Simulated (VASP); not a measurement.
# CsIrO3 (Pm-3m) in VASP: notebook

CsIrO3 is run at these levels: PBEsol; tasks: relaxation of cell and atoms, single point.

All numbers are computed with VASP 6.6.1; they aren't measurements. Logs are shortened: lines on timing, memory, paths and dates and some standing lists are left out, and cuts for length are marked.

### Step 1. The cell of the first run

It takes space group Pm-3m (No. 221, cubic). The conventional cell has a = 4.094 Å, b = 4.094 Å, c = 4.094 Å, α = 90.00°, β = 90.00°, γ = 90.00°. Cs (site symmetry m-3m) has 12 O at 2.89 Å and 8 Ir at 3.55 Å within 3.8 Å. Ir (site symmetry m-3m) has 6 O at 2.05 Å within 2.7 Å. O (site symmetry 4/mmm) has 2 Ir at 2.05 Å within 2.7 Å.

### Step 2. Relaxation of cell and atoms, PBEsol, target pressure 6 GPa, at which the enthalpy is minimised

The input, INCAR:

```
PREC     = Accurate       # precision mode
ENCUT    = 600            # plane-wave cutoff, eV
EDIFF    = 1E-6           # SCF threshold, eV
ISMEAR   = 1              # smearing method
SIGMA    = 0.1            # smearing width, eV
LREAL    = F              # projectors in reciprocal space
LASPH    = T              # aspherical terms in the spheres
NELM     = 100            # most SCF steps
ALGO     = Normal         # electronic algorithm
ISIF     = 3              # what is computed and relaxed
LWAVE    = F              # write WAVECAR
LCHARG   = F              # write CHGCAR
GGA      = PS             # functional
IBRION   = 2              # ionic algorithm
NSW      = 80             # ionic steps
EDIFFG   = -0.02          # ionic threshold
PSTRESS  = 60.0
```

The input, KPOINTS:

```
regular mesh
0
Gamma
  6 6 6
```

The input, POSCAR:

```
CsIrO3
1.0
    4.0936800000      0.0000000000      0.0000000000
    0.0000000000      4.0936800000      0.0000000000
    0.0000000000      0.0000000000      4.0936800000
Cs Ir O
1 1 3
Direct
    0.0000000000      0.0000000000      0.0000000000
    0.5000000000      0.5000000000      0.5000000000
    0.5000000000      0.5000000000      0.0000000000
    0.5000000000      0.0000000000      0.5000000000
    0.0000000000      0.5000000000      0.5000000000
```

Potentials or basis: VASP PAW PBE potentials, release 64 (Cs_sv, Ir, O).

Run with:

```bash
> cat potpaw_PBE.64/Cs_sv/POTCAR potpaw_PBE.64/Ir/POTCAR potpaw_PBE.64/O/POTCAR > POTCAR
> mpirun -np 1 vasp_std > vasp.out
```

OUTCAR:

```text
PREC = Accurate
   ENCUT = 600
   EDIFF = 1E-6
   ISMEAR = 1
   LREAL = F
   LASPH = T
   NELM = 100
   ISIF = 3
   GGA = PS
   IBRION = 2
   NSW = 80
   EDIFFG = -0.02
   PSTRESS = 60.0

 ion  position               nearest neighbor table
   1  0.000  0.000  0.000-
   2  0.500  0.500  0.500-   3 2.05   4 2.05   5 2.05   3 2.05   4 2.05   5 2.05
   3  0.500  0.500  0.000-   2 2.05   2 2.05
   4  0.500  0.000  0.500-   2 2.05   2 2.05
   5  0.000  0.500  0.500-   2 2.05   2 2.05

  LATTYP: Found a simple cubic cell.
 ALAT       =     4.0936800000

  Lattice vectors:

 A1 = (   4.0936800000,   0.0000000000,   0.0000000000)
 A2 = (   0.0000000000,   4.0936800000,   0.0000000000)
 A3 = (   0.0000000000,   0.0000000000,   4.0936800000)

Analysis of symmetry for initial positions (statically):
=====================================================================
 Subroutine PRICEL returns:
 Original cell was already a primitive cell.

 Routine SETGRP: Setting up the symmetry group for a
 simple cubic supercell.

 Subroutine GETGRP returns: Found 48 space group operations
 (whereof 48 operations were pure point group operations)
 out of a pool of 48 trial point group operations.

The static configuration has the point symmetry O_h .

Analysis of symmetry for dynamics (positions and initial velocities):
=====================================================================
 Subroutine PRICEL returns:
 Original cell was already a primitive cell.

 Routine SETGRP: Setting up the symmetry group for a
 simple cubic supercell.

 Subroutine GETGRP returns: Found 48 space group operations
 (whereof 48 operations were pure point group operations)
 out of a pool of 48 trial point group operations.

The dynamic configuration has the point symmetry O_h .

 Subroutine INISYM returns: Found 48 space group operations
 (whereof 48 operations are pure point group operations),
 and found     1 'primitive' translations

----------------------------------------------------------------------------------------

                                     Primitive cell

  volume of cell :      68.6028

  direct lattice vectors                    reciprocal lattice vectors
     4.093680000  0.000000000  0.000000000     0.244278986  0.000000000  0.000000000
     0.000000000  4.093680000  0.000000000     0.000000000  0.244278986  0.000000000
     0.000000000  0.000000000  4.093680000     0.000000000  0.000000000  0.244278986

  length of vectors
     4.093680000  4.093680000  4.093680000     0.244278986  0.244278986  0.244278986

  position of ions in fractional coordinates (direct lattice)
     0.000000000  0.000000000  0.000000000
     0.500000000  0.500000000  0.500000000
     0.500000000  0.500000000  0.000000000
     0.500000000  0.000000000  0.500000000
     0.000000000  0.500000000  0.500000000

  ion indices of the primitive-cell ions
   primitive index   ion index
                 1           1
                 2           2
                 3           3
                 4           4
                 5           5

----------------------------------------------------------------------------------------

 KPOINTS: regular mesh

Automatic generation of k-mesh.
 Grid dimensions read from file:
 generate k-points for:    6    6    6

 Generating k-lattice:

  Cartesian coordinates                     Fractional coordinates (reciprocal lattice)
     0.040713164  0.000000000  0.000000000     0.166666667  0.000000000  0.000000000
     0.000000000  0.040713164  0.000000000     0.000000000  0.166666667  0.000000000
     0.000000000  0.000000000  0.040713164     0.000000000  0.000000000  0.166666667

  Length of vectors
     0.040713164  0.040713164  0.040713164

  Shift w.r.t. Gamma in fractional coordinates (k-lattice)
     0.000000000  0.000000000  0.000000000

 Subroutine IBZKPT returns following result:
 ===========================================

 Found     20 irreducible k-points:

 Following reciprocal coordinates:
            Coordinates               Weight
  0.000000  0.000000  0.000000      1.000000
  0.166667  0.000000  0.000000      6.000000
  0.333333  0.000000  0.000000      6.000000
  0.500000  0.000000  0.000000      3.000000
  0.166667  0.166667  0.000000     12.000000
  0.333333  0.166667  0.000000     24.000000
[... 12 lines left out ...]
  0.500000  0.500000  0.333333      6.000000
  0.500000  0.500000  0.500000      1.000000
   k-points           NKPTS =     20   k-points in BZ     NKDIM =     20   number of bands    NBANDS=     22
   number of dos      NEDOS =    301   number of ions     NIONS =      5
   total plane-waves  NPLWV =  46656
   dimension x,y,z NGX =    36 NGY =   36 NGZ =   36
   dimension x,y,z NGXF=    72 NGYF=   72 NGZF=   72
   ions per type =               1   1   3
   NGX,Y,Z   is equivalent  to a cutoff of  14.62, 14.62, 14.62 a.u.
   NGXF,Y,Z  is equivalent  to a cutoff of  29.24, 29.24, 29.24 a.u.
 SYSTEM =  unknown system
   PREC   = accura    normal or accurate (medium, high low for compatibility)
   ISTART =      0    job   : 0-new  1-cont  2-samecut
   ICHARG =      2    charge: 1-file 2-atom 10-const
   ISPIN  =      1    spin polarized calculation?
   LNONCOLLINEAR =      F non collinear calculations
   LSORBIT =      F    spin-orbit coupling
   LASPH  =      T    aspherical Exc in radial PAW
   ENCUT  =  600.0 eV  44.10 Ry    6.64 a.u.   8.18  8.18  8.18*2*pi/ulx,y,z
   NELM   =    100;   NELMIN=  2; NELMDL= -5     # of ELM steps
   EDIFF  = 0.1E-05   stopping-criterion for ELM
   LREAL  =      F    real-space projection
   EDIFFG = -.2E-01   stopping-criterion for IOM
   NSW    =     80    number of steps for IOM
   IBRION =      2    ionic relax: 0-MD 1-quasi-New 2-CG
   NFREE  =      1    steps in history (QN), initial steepest desc. (CG)
   ISIF   =      3    stress and relaxation
   ISYM   =      2    0-nonsym 1-usesym 2-fastsym
   POTIM  = 0.5000    time-step for ionic-motion
   TEBEG  =    0.0;   TEEND  =   0.0 temperature during run
   PSTRESS=   60.0 pullay stress
   NELECT =      36.0000    total number of electrons
   NUPDOWN=      -1.0000    fix difference up-down
   EMIN   =  10.00;   EMAX   =-10.00  energy-range for DOS
   EFERMI =   0.00;   METHOD = LEGACY
   ISMEAR =     1;   SIGMA  =   0.10  broadening in eV -4-tet -1-fermi 0-gaus
   EFERMI_NEDOS =   21; number of points for ismear=-14 and -15
   IALGO  =     38    algorithm
   IMIX   =      4    mixing-type and parameters
     AMIX     =   0.40;   BMIX     =  1.00
     AMIX_MAG =   1.60;   BMIX_MAG =  1.00
  volume/ion in A,a.u.               =      13.72        92.59
  Fermi-wavevector in a.u.,A,eV,Ry     =   1.320470  2.495326 23.723666  1.743640
  Thomas-Fermi vector in A             =   2.450294
   LORBIT       =      0    0 simple, 1 ext, 2 COOP (PROOUT), +10 PAW based schemes
   GGA     = PS    functional components
   LHFCALC =     F    Hartree Fock is set to
   AEXX    =    0.0000 exact exchange contribution
   IVDW    =     0    specifies the selected vdW correction
   LEPSILON=     F    determine dielectric tensor
   LRPA    =     F    only Hartree local field effects (RPA)
 conjugate gradient relaxation of ions
 non-spin polarized calculation
 Methfessel and Paxton  Order N= 1 SIGMA  =   0.10
  energy-cutoff  :      600.00
  volume of cell :       68.60
 maximum number of plane-waves:      2320
 NGX is ok and might be reduce to    36
   NGX = 17   NGY = 17   NGZ = 17

--------------------------------------- Ionic step        1  -------------------------------------------

 number of electron      35.9999988 magnetization

 Free energy of the ion-electron system (eV)
  ---------------------------------------------------
  ext. energy  EPLUGINS =         0.00000000
  ---------------------------------------------------
  free energy    TOTEN  =       -29.99090159 eV

  energy without entropy =      -29.98973052  energy(sigma->0) =      -29.99051123

------------------------ aborting loop because EDIFF is reached ----------------------------------------

  FORCE on cell =-STRESS in cart. coord.  units (eV):
  Direction    XX          YY          ZZ          XY          YZ          ZX
  --------------------------------------------------------------------------------------
  -------------------------------------------------------------------------------------
  Total       -3.1929688     -3.1929688     -3.1929688     -0.0000000     -0.0000000      0.0000000
  in kB      -74.5699050    -74.5699050    -74.5699050     -0.0000000     -0.0000000      0.0000000
  external PRESSURE =    -134.5699050 kB  Pullay stress =      60.0000000 kB

 VOLUME and BASIS-vectors are now :
 -----------------------------------------------------------------------------
  energy-cutoff  :      600.00
  volume of cell :       68.60
      direct lattice vectors                 reciprocal lattice vectors
     4.093680000  0.000000000  0.000000000     0.244278986  0.000000000  0.000000000
     0.000000000  4.093680000  0.000000000     0.000000000  0.244278986  0.000000000
     0.000000000  0.000000000  4.093680000     0.000000000  0.000000000  0.244278986
[... 93 lines left out ...]
  FREE ENERGIE OF THE ION-ELECTRON SYSTEM (eV)
  ---------------------------------------------------
  free  energy   TOTEN  =       -30.0445151950 eV

  energy  without entropy=      -30.0465097823  energy(sigma->0) =      -30.04518006

  enthalpy is  TOTEN    =       -27.6818352223 eV   P V=        2.3626799727

--------------------------------------- Ionic step        4  -------------------------------------------

 number of electron      36.0000005 magnetization

 Free energy of the ion-electron system (eV)
  ---------------------------------------------------
  ext. energy  EPLUGINS =         0.00000000
  ---------------------------------------------------
  free energy    TOTEN  =       -30.04063566 eV

  energy without entropy =      -30.04270483  energy(sigma->0) =      -30.04132538

 E-fermi :   4.8663     XC(G=0): -12.0832

 val. band max:        4.8181578972   @ k =   0.5000   0.3333   0.0000
 cond. band min:       4.8791568850   @ k =   0.5000   0.1667   0.1667
 fundamental gap:      0.0609989878
 Fermi energy:         4.8663078711

 k-point     1 :       0.0000    0.0000    0.0000
  band No.  band energies     occupation
      1     -15.9243      2.00000
      2     -13.5835      2.00000
      3     -13.5835      2.00000
      4     -12.8485      2.00000
      5      -2.4516      2.00000
      6      -2.4516      2.00000
[... 14 lines left out ...]
     21       4.2593      2.00000
     22      10.6083      0.00000
[... 495 lines left out ...]
 POSITION                                       TOTAL-FORCE (eV/Angst)
 -----------------------------------------------------------------------------------
      0.00000      0.00000      0.00000         0.000000      0.000000      0.000000
      1.98935      1.98935      1.98935         0.000000      0.000000      0.000000
      1.98935      1.98935      0.00000         0.000000      0.000000      0.000000
      1.98935     -0.00000      1.98935         0.000000     -0.000000      0.000000
     -0.00000      1.98935      1.98935        -0.000000      0.000000      0.000000
 -----------------------------------------------------------------------------------
    total drift:                                0.000000      0.000000      0.000000

  FREE ENERGIE OF THE ION-ELECTRON SYSTEM (eV)
  ---------------------------------------------------
  free  energy   TOTEN  =       -30.0406356593 eV

  energy  without entropy=      -30.0427048263  energy(sigma->0) =      -30.04132538

  enthalpy is  TOTEN    =       -27.6819672533 eV   P V=        2.3586684061

 reached required accuracy - stopping structural energy minimisation
```

It took 50 s on 1 thread of Intel Xeon 6975P-C (Granite Rapids), shared host; peak memory 0.23 GiB.

What came out:

```yaml
Free_energy: -30.0406 eV
Relaxed_volume: 12.60 Å³/atom
Relaxed_cell: a = 3.979 Å, b = 3.979 Å, c = 3.979 Å, α = 90.00°, β = 90.00°, γ = 90.00°
Space_group_after_relaxing_to_0.1_Å: Pm-3m (No. 221)
Energy_change_on_relaxing_the_run_minimises_the_enthalpy: -9.9 meV/atom
Ionic_steps: 4
Pressure_after_relaxing: 6.0 GPa
Band_gap_on_the_k_mesh: zero (bands 18 and 19 overlap by 2.43 eV)
```

Step by step:
| step | energy change (eV) | largest force (eV/Å) | pressure (GPa) | volume (Å³) |
| --- | --- | --- | --- | --- |
| 1 | 0.0000 | 0.0000 | -7.46 | 68.60 |
| 2 | 0.4755 | 0.0000 | 28.28 | 57.79 |
| 3 | -0.0536 | 0.0000 | 5.62 | 63.09 |
| 4 | -0.0497 | 0.0000 | 5.96 | 62.98 |

Final structure:
```cif
data_structure
_symmetry_space_group_name_H-M 'P 1'
_symmetry_Int_Tables_number 1
_cell_length_a 3.9787
_cell_length_b 3.9787
_cell_length_c 3.9787
_cell_angle_alpha 90.000
_cell_angle_beta 90.000
_cell_angle_gamma 90.000
_cell_volume 62.98
loop_
_atom_site_label
_atom_site_type_symbol
_atom_site_fract_x
_atom_site_fract_y
_atom_site_fract_z
_atom_site_occupancy
Cs1 Cs 0.00000 0.00000 0.00000 1
Ir1 Ir 0.50000 0.50000 0.50000 1
O1 O 0.50000 0.50000 0.00000 1
O2 O 0.50000 0.00000 0.50000 1
O3 O 0.00000 0.50000 0.50000 1
```

Levels at points of the mesh, in eV from the Fermi level:
| k point | band 15 | band 16 | band 17 | band 18 | band 19 | band 20 | band 21 | band 22 |
| --- | --- | --- | --- | --- | --- | --- | --- | --- |
| (0.00, 0.00, 0.00) | -2.66 | -2.66 | -1.27 | -1.27 | -1.27 | -0.61 | -0.61 | 5.74 |
| (0.50, 0.00, 0.00) | -3.22 | -2.65 | -2.65 | -0.60 | 0.09 | 0.09 | 2.33 | 7.65 |
| (0.50, 0.50, 0.00) | -1.52 | -1.52 | -0.08 | -0.08 | 0.44 | 0.68 | 5.81 | 8.32 |
| (0.50, 0.50, 0.50) | -1.57 | -1.57 | 1.16 | 1.16 | 1.16 | 5.81 | 5.81 | 6.91 |

Caveat: the cell is relaxed towards a set pressure, so the run minimises the enthalpy, not the energy; the PAW data sets were made with another functional, which shifts forces and pressure a little; spin-orbit coupling is left out, which moves the levels of the heavy elements.

[end of part 1 of 2]

The gap in the log of VASP goes by the Fermi energy; the results here count the filled bands.